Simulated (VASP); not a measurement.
# Sn16Se9S7 (a cell with a defect) in VASP: single point with PBE+D3(BJ)

Aim: the single point of Sn16Se9S7 (a cell with a defect) with PBE+D3(BJ).

Program: VASP 6.6.1. These are calculated values, not measurements. Logs are shortened: lines on timing, memory, paths and dates and some standing lists are left out, and cuts for length are marked.

### 1 The cell of the first run

The cell holds a defect, 32 atoms: a = 8.716 Å, b = 9.250 Å, c = 11.312 Å, α = 90.00°, β = 90.00°, γ = 118.11°.

### 2 Single point, PBE+D3(BJ)

Input file INCAR:

```
PREC = Accurate
ENCUT = 520
EDIFF = 1E-7
ISMEAR = 0
SIGMA = 0.01
LREAL = Auto
LASPH = True
NELM = 100
ALGO = Normal
ISIF = 2
LWAVE = False
LCHARG = False
GGA = PE
IVDW = 12
NBANDS = 182
```

Input file KPOINTS:

```
regular mesh
0
Gamma
  2 2 2
```

Input file POSCAR:

```
Sn16Se9S7
1.0
    0.0000000000      8.7159581574      0.0000000000
   -8.1586326233     -4.3579790787      0.0000000000
    0.0000000000      0.0000000000     11.3116097250
Sn Se S
16 9 7
Direct
    0.0605304808      0.0000902652      0.6175039223
    0.5642017449     -0.0085505066      0.6171021472
    0.8227522515      0.5085505066      0.6171021472
    0.3104402156      0.4999097348      0.6175039223
    0.4387886233     -0.0005638549      0.1165887717
    0.9377368718     -0.0002478787      0.1159271533
    0.1879847505      0.5002478787      0.1159271533
    0.6893524782      0.5005638549      0.1165887717
    0.2935281120      0.2500000000      0.3747986623
    0.7936965657      0.2500000000      0.3769181275
    0.0442370547      0.7508692499      0.3758050917
    0.5433678049      0.7491307501      0.3758050917
    0.4531127513      0.2500000000      0.8831224902
    0.9559450985      0.2500000000      0.8777350850
    0.2061821073      0.7505937663      0.8796091931
    0.7055883410      0.7494062337      0.8796091931
    0.3862696888     -0.0002641654      0.3577000276
    0.8854124114     -0.0004013738      0.3579750324
    0.1358137853      0.5004013738      0.3579750324
    0.6365338542      0.5002641654      0.3577000276
    0.3628253808      0.5006073116      0.8598624588
    0.8647691009      0.5003666259      0.8589226990
    0.1122180692      0.9993926884      0.8598624588
    0.6144024750      0.9996333741      0.8589226990
    0.4837230158      0.2500000000      0.6423534835
    0.9873562591      0.2500000000      0.6476863325
    0.2378477968      0.7494791723      0.6495523317
    0.7383686245      0.7505208277      0.6495523317
    0.2613068354      0.2500000000      0.1450541965
    0.7617278778      0.2500000000      0.1470339865
    0.0123616424      0.7507437118      0.1461039892
    0.5116179306      0.7492562882      0.1461039892
```

Potentials or basis: VASP PAW PBE potentials, release 64 (Sn_d, Se, S).

Run with:

```
> cat potpaw_PBE.64/Sn_d/POTCAR potpaw_PBE.64/Se/POTCAR potpaw_PBE.64/S/POTCAR > POTCAR
> mpirun -np 1 vasp_std > vasp.out
```

OUTCAR:

```text
PREC = Accurate
   ENCUT = 520
   EDIFF = 1E-7
   ISMEAR = 0
   LREAL = Auto
   LASPH = True
   NELM = 100
   ISIF = 2
   GGA = PE
   IVDW = 12
 IVDW          = 12

 ion  position               nearest neighbor table
   1  0.061  0.000  0.618-  28 2.69  26 2.69  23 2.78  11 3.54   9 3.55
   2  0.564  0.991  0.617-  27 2.69  24 2.77  25 2.81  28 3.25  12 3.48  10 3.55
   3  0.823  0.509  0.617-  28 2.69  22 2.77  25 2.81  27 3.25  11 3.48  10 3.55
   4  0.310  0.500  0.618-  27 2.69  26 2.69  21 2.78  12 3.54   9 3.55
   5  0.439  0.999  0.117-  32 2.69  30 2.70  17 2.77  13 3.48  15 3.49
   6  0.938  1.000  0.116-  31 2.69  29 2.70  18 2.78  23 3.27  16 3.49  14 3.51
   7  0.188  0.500  0.116-  32 2.69  29 2.70  19 2.78  21 3.27  15 3.49  14 3.51
   8  0.689  0.501  0.117-  31 2.69  30 2.70  20 2.77  13 3.48  16 3.49
   9  0.294  0.250  0.375-  29 2.61  17 2.80  20 2.80  19 3.21  18 3.21   4 3.55   1 3.55
  10  0.794  0.250  0.377-  30 2.62  18 2.79  19 2.79  20 3.20  17 3.20   3 3.55   2 3.55
  11  0.044  0.751  0.376-  31 2.61  17 2.79  19 2.79  18 3.20  20 3.21   3 3.48   1 3.54
  12  0.543  0.749  0.376-  32 2.61  20 2.79  18 2.79  19 3.20  17 3.21   2 3.48   4 3.54
  13  0.453  0.250  0.883-  25 2.74  23 2.79  21 2.79  24 3.24  22 3.24   8 3.48   5 3.48
  14  0.956  0.250  0.878-  26 2.62  24 2.79  22 2.79  21 3.20  23 3.20   7 3.51   6 3.51
  15  0.206  0.751  0.880-  27 2.62  22 2.79  23 2.79  21 3.20  24 3.21   7 3.49   5 3.49
  16  0.706  0.749  0.880-  28 2.62  24 2.79  21 2.79  23 3.20  22 3.21   6 3.49   8 3.49
  17  0.386  1.000  0.358-   5 2.77  11 2.79   9 2.80  10 3.20  12 3.21
  18  0.885  1.000  0.358-   6 2.78  12 2.79  10 2.79  11 3.20   9 3.21
  19  0.136  0.500  0.358-   7 2.78  11 2.79  10 2.79  12 3.20   9 3.21
  20  0.637  0.500  0.358-   8 2.77  12 2.79   9 2.80  10 3.20  11 3.21
  21  0.363  0.501  0.860-   4 2.78  13 2.79  16 2.79  15 3.20  14 3.20   7 3.27
  22  0.865  0.500  0.859-   3 2.77  14 2.79  15 2.79  16 3.21  13 3.24
  23  0.112  0.999  0.860-   1 2.78  13 2.79  15 2.79  16 3.20  14 3.20   6 3.27
  24  0.614  1.000  0.859-   2 2.77  14 2.79  16 2.79  15 3.21  13 3.24
  25  0.484  0.250  0.642-  13 2.74   3 2.81   2 2.81
  26  0.987  0.250  0.648-  14 2.62   1 2.69   4 2.69
  27  0.238  0.749  0.650-  15 2.62   2 2.69   4 2.69   3 3.25
  28  0.738  0.751  0.650-  16 2.62   3 2.69   1 2.69   2 3.25
  29  0.261  0.250  0.145-   9 2.61   7 2.70   6 2.70
  30  0.762  0.250  0.147-  10 2.62   8 2.70   5 2.70
  31  0.012  0.751  0.146-  11 2.61   8 2.69   6 2.69
  32  0.512  0.749  0.146-  12 2.61   5 2.69   7 2.69

  LATTYP: Found a base centered orthorhombic cell.
 ALAT       =     8.7159581574
 B/A-ratio  =     1.8721137656
 C/A-ratio  =     1.2978045007

  Lattice vectors:

 A1 = (   8.1586326233,   4.3579790787,   0.0000000000)
 A2 = (  -8.1586326233,   4.3579790787,   0.0000000000)
 A3 = (   0.0000000000,   0.0000000000,  11.3116097250)

Analysis of symmetry for initial positions (statically):
=====================================================================
 Subroutine PRICEL returns:
 Original cell was already a primitive cell.

 Routine SETGRP: Setting up the symmetry group for a
 base centered orthorhombic supercell.

 Subroutine GETGRP returns: Found  2 space group operations
 (whereof  1 operations were pure point group operations)
 out of a pool of  8 trial point group operations.

The static configuration has the point symmetry C_1 .
 The point group associated with its full space group is C_1h.

Analysis of symmetry for dynamics (positions and initial velocities):
=====================================================================
 Subroutine PRICEL returns:
 Original cell was already a primitive cell.

 Routine SETGRP: Setting up the symmetry group for a
 base centered orthorhombic supercell.

 Subroutine GETGRP returns: Found  2 space group operations
 (whereof  1 operations were pure point group operations)
 out of a pool of  8 trial point group operations.

The dynamic configuration has the point symmetry C_1 .
 The point group associated with its full space group is C_1h.

 Subroutine INISYM returns: Found  2 space group operations
 (whereof  1 operations are pure point group operations),
 and found     1 'primitive' translations

----------------------------------------------------------------------------------------

                                     Primitive cell

  volume of cell :     804.3720

  direct lattice vectors                    reciprocal lattice vectors
     0.000000000  8.715958157  0.000000000    -0.061284779  0.114732079  0.000000000
    -8.158632623 -4.357979079  0.000000000    -0.122569559  0.000000000  0.000000000
     0.000000000  0.000000000 11.311609725     0.000000000  0.000000000  0.088404747

  length of vectors
     8.715958157  9.249609069 11.311609725     0.130074110  0.122569559  0.088404747

  position of ions in fractional coordinates (direct lattice)
     0.060530481  0.000090265  0.617503922
     0.564201745  0.991449493  0.617102147
     0.822752251  0.508550507  0.617102147
     0.310440216  0.499909735  0.617503922
     0.438788623  0.999436145  0.116588772
     0.937736872  0.999752121  0.115927153
[... 24 lines left out ...]
     0.012361642  0.750743712  0.146103989
     0.511617931  0.749256288  0.146103989

  ion indices of the primitive-cell ions
   primitive index   ion index
                 1           1
                 2           2
                 3           3
                 4           4
                 5           5
                 6           6
[... 24 lines left out ...]
                31          31
                32          32

----------------------------------------------------------------------------------------

 KPOINTS: regular mesh

Automatic generation of k-mesh.
 Grid dimensions read from file:
 generate k-points for:    2    2    2

 Generating k-lattice:

  Cartesian coordinates                     Fractional coordinates (reciprocal lattice)
    -0.030642390  0.057366040  0.000000000     0.500000000  0.000000000  0.000000000
    -0.061284779  0.000000000  0.000000000     0.000000000  0.500000000  0.000000000
     0.000000000  0.000000000  0.044202374     0.000000000  0.000000000  0.500000000

  Length of vectors
     0.065037055  0.061284779  0.044202374

  Shift w.r.t. Gamma in fractional coordinates (k-lattice)
     0.000000000  0.000000000  0.000000000

 Subroutine IBZKPT returns following result:
 ===========================================

 Found      6 irreducible k-points:

 Following reciprocal coordinates:
            Coordinates               Weight
  0.000000  0.000000  0.000000      1.000000
  0.500000 -0.000000  0.000000      2.000000
  0.000000  0.500000  0.000000      1.000000
  0.000000  0.000000  0.500000      1.000000
  0.500000 -0.000000  0.500000      2.000000
  0.000000  0.500000  0.500000      1.000000
   k-points           NKPTS =      6   k-points in BZ     NKDIM =      6   number of bands    NBANDS=    182
   number of dos      NEDOS =    301   number of ions     NIONS =     32
   total plane-waves  NPLWV = 411600
   dimension x,y,z NGX =    70 NGY =   70 NGZ =   84
   dimension x,y,z NGXF=   140 NGYF=  140 NGZF=  168
   ions per type =              16   9   7
   NGX,Y,Z   is equivalent  to a cutoff of  13.35, 12.58, 12.35 a.u.
   NGXF,Y,Z  is equivalent  to a cutoff of  26.70, 25.16, 24.69 a.u.
 SYSTEM =  unknown system
   PREC   = accura    normal or accurate (medium, high low for compatibility)
   ISTART =      0    job   : 0-new  1-cont  2-samecut
   ICHARG =      2    charge: 1-file 2-atom 10-const
   ISPIN  =      1    spin polarized calculation?
   LNONCOLLINEAR =      F non collinear calculations
   LSORBIT =      F    spin-orbit coupling
   LASPH  =      T    aspherical Exc in radial PAW
   ENCUT  =  520.0 eV  38.22 Ry    6.18 a.u.  16.21 17.20 21.03*2*pi/ulx,y,z
   NELM   =    100;   NELMIN=  2; NELMDL= -5     # of ELM steps
   EDIFF  = 0.1E-06   stopping-criterion for ELM
   LREAL  =      T    real-space projection
   EDIFFG = 0.1E-05   stopping-criterion for IOM
   NSW    =      0    number of steps for IOM
   IBRION =     -1    ionic relax: 0-MD 1-quasi-New 2-CG
   NFREE  =      0    steps in history (QN), initial steepest desc. (CG)
   ISIF   =      2    stress and relaxation
   ISYM   =      2    0-nonsym 1-usesym 2-fastsym
   POTIM  = 0.5000    time-step for ionic-motion
   TEBEG  =    0.0;   TEEND  =   0.0 temperature during run
   PSTRESS=    0.0 pullay stress
   NELECT =     320.0000    total number of electrons
   NUPDOWN=      -1.0000    fix difference up-down
   EMIN   =  10.00;   EMAX   =-10.00  energy-range for DOS
   EFERMI =   0.00;   METHOD = LEGACY
   ISMEAR =     0;   SIGMA  =   0.01  broadening in eV -4-tet -1-fermi 0-gaus
   EFERMI_NEDOS =   21; number of points for ismear=-14 and -15
   IALGO  =     38    algorithm
   IMIX   =      4    mixing-type and parameters
     AMIX     =   0.40;   BMIX     =  1.00
     AMIX_MAG =   1.60;   BMIX_MAG =  1.00
  volume/ion in A,a.u.               =      25.14       169.63
  Fermi-wavevector in a.u.,A,eV,Ry     =   1.204035  2.275297 19.724376  1.449701
  Thomas-Fermi vector in A             =   2.339772
   LORBIT       =      0    0 simple, 1 ext, 2 COOP (PROOUT), +10 PAW based schemes
   GGA     = PE    functional components
   LHFCALC =     F    Hartree Fock is set to
   AEXX    =    0.0000 exact exchange contribution
   IVDW    =    12    specifies the selected vdW correction
   LEPSILON=     F    determine dielectric tensor
   LRPA    =     F    only Hartree local field effects (RPA)
 non-spin polarized calculation
 Gauss-broadening in eV      SIGMA  =   0.01
  energy-cutoff  :      520.00
  volume of cell :      804.37
 maximum number of plane-waves:     21689
 NGX is ok and might be reduce to    70
   NGX = 33   NGY = 35   NGZ = 43

 number of electron     319.9999957 magnetization

 Free energy of the ion-electron system (eV)
  ---------------------------------------------------
  ext. energy  EPLUGINS =         0.00000000
  ---------------------------------------------------
  free energy    TOTEN  =      -135.26987085 eV

  energy without entropy =     -135.26987085  energy(sigma->0) =     -135.26987085

 E-fermi :   6.1081     XC(G=0):  -9.8532

 val. band max:        6.0539342194   @ k =   0.0000   0.5000   0.0000
 cond. band min:       6.7492506914   @ k =   0.0000   0.0000   0.0000
 fundamental gap:      0.6953164720
 Fermi energy:         6.1080576048

 k-point     1 :       0.0000    0.0000    0.0000
  band No.  band energies     occupation
      1     -15.3734      2.00000
      2     -15.3686      2.00000
      3     -15.3685      2.00000
      4     -15.3631      2.00000
      5     -15.3614      2.00000
      6     -15.3603      2.00000
[... 1039 lines left out ...]
    171       8.4888      0.00000
    172       8.5112      0.00000
 [bands above 172 left out]

------------------------ aborting loop because EDIFF is reached ----------------------------------------

 Edisp (eV)  -11.50030

 E8    (eV) :    -5.1005

  FORCE on cell =-STRESS in cart. coord.  units (eV):
  Direction    XX          YY          ZZ          XY          YZ          ZX
  --------------------------------------------------------------------------------------
  -------------------------------------------------------------------------------------
  Total       3.90181     1.62884     4.13752     0.00000    -0.05419     0.00000
  in kB       7.77177     3.24439     8.24126     0.00000    -0.10794     0.00000
  external pressure =        6.42 kB  Pullay stress =        0.00 kB

 VOLUME and BASIS-vectors are now :
 -----------------------------------------------------------------------------
  energy-cutoff  :      520.00
  volume of cell :      804.37
      direct lattice vectors                 reciprocal lattice vectors
     0.000000000  8.715958157  0.000000000    -0.061284779  0.114732079  0.000000000
    -8.158632623 -4.357979079  0.000000000    -0.122569559  0.000000000  0.000000000
     0.000000000  0.000000000 11.311609725     0.000000000  0.000000000  0.088404747

 POSITION                                       TOTAL-FORCE (eV/Angst)
 -----------------------------------------------------------------------------------
     -0.00074      0.52719      6.98496        -0.008959      0.028291     -0.026289
     -8.08887      0.59684      6.98042         0.026111      0.018412     -0.001817
     -4.14908      4.95482      6.98042        -0.026111      0.018412     -0.001817
     -4.07858      0.52719      6.98496         0.008959      0.028291     -0.026289
     -8.15403     -0.53106      1.31881        -0.003993     -0.013414     -0.006957
     -8.15661      3.81638      1.31132        -0.008714     -0.012360     -0.002446
[... 24 lines left out ...]
     -6.12504     -3.16398      1.65267         0.004006      0.009443      0.008578
     -6.11291      1.19400      1.65267        -0.004006      0.009443      0.008578
 -----------------------------------------------------------------------------------
    total drift:                               -0.000001     -0.011244      0.012512

  FREE ENERGIE OF THE ION-ELECTRON SYSTEM (eV)
  ---------------------------------------------------
  free  energy   TOTEN  =      -146.7701716951 eV

  energy  without entropy=     -146.7701716951  energy(sigma->0) =     -146.77017170
```

Run time: 19 min. Hardware: 1 thread of Intel Xeon 6975P-C (Granite Rapids), shared host; peak memory 1.1 GiB.

Results:

| Item | Value |
| --- | --- |
| Free energy | -146.7702 eV |
| Pressure | 0.6 GPa |
| Largest force | 0.040 eV/Å |
| Band gap on the k mesh | 0.70 eV |
| Dispersion energy per atom | -0.359 eV |

Forces on the atoms (eV/Å):
```
Sn  -0.009  0.028 -0.026
Sn   0.026  0.018 -0.002
Sn  -0.026  0.018 -0.002
Sn   0.009  0.028 -0.026
Sn  -0.004 -0.013 -0.007
Sn  -0.009 -0.012 -0.002
Sn   0.009 -0.012 -0.002
Sn   0.004 -0.013 -0.007
Sn   0.000 -0.019  0.017
Sn   0.000 -0.024  0.011
Sn  -0.006 -0.022  0.018
Sn   0.006 -0.022  0.018
Sn   0.000  0.005  0.005
Sn   0.000  0.008 -0.001
Sn  -0.006  0.005  0.000
Sn   0.006  0.005  0.000
Se   0.002  0.009  0.009
Se   0.003  0.019  0.018
Se  -0.003  0.019  0.018
Se  -0.002  0.009  0.009
Se   0.009 -0.003 -0.002
Se   0.006 -0.012 -0.005
Se  -0.009 -0.003 -0.002
Se  -0.006 -0.012 -0.005
Se   0.000 -0.017 -0.015
S    0.000 -0.007 -0.009
S   -0.025 -0.009 -0.015
S    0.025 -0.009 -0.015
S    0.000  0.007  0.002
S    0.000  0.012  0.003
S    0.004  0.009  0.009
S   -0.004  0.009  0.009
```

Caveat: spin-orbit coupling is left out, which moves the levels of the heavy elements.
